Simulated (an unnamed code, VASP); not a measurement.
# GaP in two plane-wave programs, part 2 of 2

Aim: how closely do two programs agree when they are given the same cell, functional and k mesh? The structure shown is the end of the unnamed-code relaxation below.

VASP 6.6.1 and the unnamed code.

So far, gap on the k-mesh: step 4 (side by side) 1.19.

### 6. VASP: single point, PBE, pair 2 (continued)

Level of this step: PBE; plane waves and PAW (P, Ga_d) (VASP).

Numbers of over 12 decimals in the logs are rounded to 6 here.

Parts of OUTCAR (step 6):

```text
  Total        0.5207789      0.5207789     -0.0216793      0.5411721     -0.0000000     -0.0000000
  in kB       20.3436206     20.3436206     -0.8468765     21.1402557     -0.0000000     -0.0000000
  external PRESSURE =      13.2801216 kB  Pullay stress =       0.0000000 kB

 POSITION                                       TOTAL-FORCE (eV/Angst)
 -----------------------------------------------------------------------------------
      4.00599      4.00599      4.16866         0.000000      0.000000      0.001163
      2.67066      2.67066      0.01163        -0.000000     -0.000000     -0.001163
 -----------------------------------------------------------------------------------
    total drift:                                0.000001      0.000001      0.000220

  FREE ENERGIE OF THE ION-ELECTRON SYSTEM (eV)
  ---------------------------------------------------
  free  energy   TOTEN  =        -9.1116366655 eV

  energy  without entropy=       -9.1116366655  energy(sigma->0) =       -9.11163667

[... 1 part as in an earlier step ...]

[... 2 further parts left out ...]
[key lines of the parts left out:]
E-fermi :   5.3483
```

The run ends at a pressure of 1.33 GPa, with forces up to 0.0012 eV/Å.

### 7. Side by side

Compared:

```
              quantity  unnamed  VASP  difference
        pressure (GPa)    1.41   1.33       +0.08
gap on the k mesh (eV)   1.297  1.294      +0.003
```

The largest component of a force difference here is 2 meV/Å. A gap on the mesh is an upper bound, since the band edges may lie between its points.

### 8. The unnamed code: relaxation, PBE

This run makes the geometry at which the two programs are then compared. The cell compared in this pair holds 41.98 Å³, against 41.01 Å³ for the pair before.

The structure compared here is the end of the unnamed-code relaxation.

The input, input.yaml:

```yaml
crystal:
  lattice:
    - [0.0137662997, 2.7670262353, 2.7532599356]
    - [2.7670262353, 0.0137662997, 2.7532599356]
    - [2.780792535, 2.780792535, 0.0]
  atoms:
    - { symbol: P, position: [0.75, 0.75, 0.75] }
    - { symbol: Ga, position: [0.0, 0.0, 0.0] }
  conventional_axes: [[0, 0, 1], [1, -1, 0], [1, 1, -1]]
kpoints:
  mp_grid: { grid: [12, 12, 12] }
hamiltonian:
  xc: pbe
  pseudopotentials: { kind: paw, paw: { folder: soft_1 } }
scf:
  occupations: { method: fixed }
output:
  forces: true
  stress: true
  eigenvalues: true
relax:
  adjacent_minimum: "off"
  f_tol: 0.001
  max_steps: 60
  cell: { stress_tol: 0.01, fix: [a, angles] }
```

The run is started by

```console
$ dft run input.yaml --threads 4 --pin off --max-ram 10240MiB --backend cpu --events-out ev --progress --plain --runs-dir out
```

The log of the run:

```text
[...]
Crystal: 2 atoms, lattice volume = 42.159 Å³
Basis set: ecut = 420 eV, 869 PW (Γ), exchange–correlation on 54×54×54 points (8 copies of the dense FFT grid, shifted against one another)
Bands: 13, of which v1, the nominal top of the filled ones, is band 9 counted from 1 (8 counted from 0)
Symmetry: 4 space group operations
[...]
k-points: 280 of 1728 (time reversal used)
[...]
k-point 279: bands = [... 5 lower, -2.7782, 0.0755, 3.9668, 4.0802, 8.2708, 8.4611, 16.9100, 16.9552]
--- Relaxed structure (3 steps of the walk, 3 accepted, 1 SCFs on fresh bases) ---
[...]
cell:  # Å, volume = 41.9823 Å³
    - [0.013947, 2.766845, 2.742065]
    - [2.766845, 0.013947, 2.742065]
    - [2.780792535, 2.780792535, 0.0]
  atoms:
    - { symbol: P, position: [0.750642, 0.750642, 0.749358] }
    - { symbol: Ga, position: [-0.000642337, -0.000642337, 0.000642337] }
[key lines of the parts left out:]
SCF converged after 7 iterations
Free energy (F): -4539.563272 eV
Fermi energy:    6.651776 eV
P = ⅓ Tr σ = -0.4285 GPa (-4.285 kbar)
```

Wall time 18 s (4 threads of Arm Neoverse V1, shared host); peak memory 0.5 GiB.

For the gap on the k-mesh, step 4 gave 1.19; this run, with cell volume +3.0 %, gives 1.48.

### 9. VASP: single point, PBE, pair 3

The same cell, functional and mesh now go to VASP, with its own data sets.

The input, INCAR:

```
SYSTEM = GaP
PREC = Accurate
ENCUT = 500
EDIFF = 1E-06
NELM = 120
ISMEAR = 0
SIGMA = 0.01
LREAL = .FALSE.
ALGO = Normal
GGA = PE
NBANDS = 15
LORBIT = 11
LWAVE = .FALSE.
LCHARG = .FALSE.
ISIF = 2
LASPH = .TRUE.
GGA_COMPAT = .FALSE.
EFERMI = MIDGAP
KPAR = 2
```

The input, POSCAR:

```
GaP
1.0
    0.0139474970      2.7668450380      2.7420648223
    2.7668450380      0.0139474970      2.7420648223
    2.7807925350      2.7807925350      0.0000000000
P Ga
1 1
Direct
    0.7506423368      0.7506423368      0.7493576632
    0.9993576632      0.9993576632      0.0006423368
```

The input, KPOINTS:

```
Automatic mesh
0
Gamma
12 12 12
0 0 0
```

The projector-augmented-wave data sets are P and Ga_d (PBE family, release 64).

The run is started by

```console
$ mpirun -np 2 vasp_std
```

The log of the run:

```text
[... set-up lines as in an earlier step ...]
 entering main loop
       N       E                     dE             d eps       ncg     rms          rms(c)
DAV:   1     0.804657104643E+02    0.80466E+02   -0.89913E+03  8615   0.166E+03
DAV:   2    -0.300851369636E+01   -0.83474E+02   -0.79570E+02  9485   0.314E+02
DAV:   3    -0.927552577769E+01   -0.62670E+01   -0.62414E+01 10493   0.686E+01
DAV:   4    -0.938237070425E+01   -0.10684E+00   -0.10680E+00 10452   0.979E+00
[...]
DAV:  10    -0.912608292590E+01   -0.71637E-04   -0.11426E-04 12904   0.109E-01    0.436E-02
DAV:  11    -0.912615734861E+01   -0.74423E-04   -0.10608E-04  9842   0.907E-02    0.549E-03
DAV:  12    -0.912615691382E+01    0.43479E-06   -0.33853E-06 10577   0.253E-02
   1 F= -.91261569E+01 E0= -.91261569E+01  d E =0.000000E+00
```

Parts of OUTCAR (step 9):

```text
  Total       -0.1894502     -0.1894502     -0.0224995     -0.1666708      0.0000000      0.0000000
  in kB       -7.2300186     -7.2300186     -0.8586524     -6.3606836      0.0000000      0.0000000
  external PRESSURE =      -5.1062299 kB  Pullay stress =       0.0000000 kB

 POSITION                                       TOTAL-FORCE (eV/Angst)
 -----------------------------------------------------------------------------------
      4.17119      4.17119      4.11662        -0.000000     -0.000000     -0.000168
      2.78079      2.78079      5.48061         0.000000      0.000000      0.000168
 -----------------------------------------------------------------------------------
    total drift:                                0.000003      0.000003      0.000154

  FREE ENERGIE OF THE ION-ELECTRON SYSTEM (eV)
  ---------------------------------------------------
  free  energy   TOTEN  =        -9.1261569138 eV

  energy  without entropy=       -9.1261569138  energy(sigma->0) =       -9.12615691

[... 1 part as in an earlier step ...]

[... 2 further parts left out ...]
[key lines of the parts left out:]
E-fermi :   5.0571
```

The run ends at a pressure of -0.51 GPa, with forces up to 1.7e-4 eV/Å.

### 10. Side by side

Compared:

```
              quantity  unnamed  VASP  difference
        pressure (GPa)   -0.43  -0.51       +0.08
gap on the k mesh (eV)   1.482  1.480      +0.003
```

A gap on the mesh is an upper bound, since the band edges may lie between its points.

### 11. Summary of results

* difference in gap on the k mesh (single point, PBE, pair 1): 0.0036 eV
* difference in gap on the k mesh (single point, PBE, pair 2): 0.0034 eV
* difference in gap on the k mesh (single point, PBE, pair 3): 0.0029 eV

In words: The difference in gap on the k mesh is 0.0036 eV (single point, PBE, pair 1), within the 0.08 eV picked in this series as the mark of a large difference. 13 further pairs of this series are not shown here. Such differences can come from data sets, numerical settings and the points named under the comparisons, not from the functional's error against experiment.

[Lines on the potential files, build, host, timing and source positions are cut from VASP's logs without a mark.]

[Logs are printed without paths, hosts, clocks, repeated set-up lines and the standing remarks that a program may print on its own settings, such as how far it seeks lower states.]

[Hosts, paths, dates, database ids (printed as entryN), source tags and the programs' standing remarks are cut or masked in the printed files.]

[VASP runs that did not converge can be left out without a line of their own.]
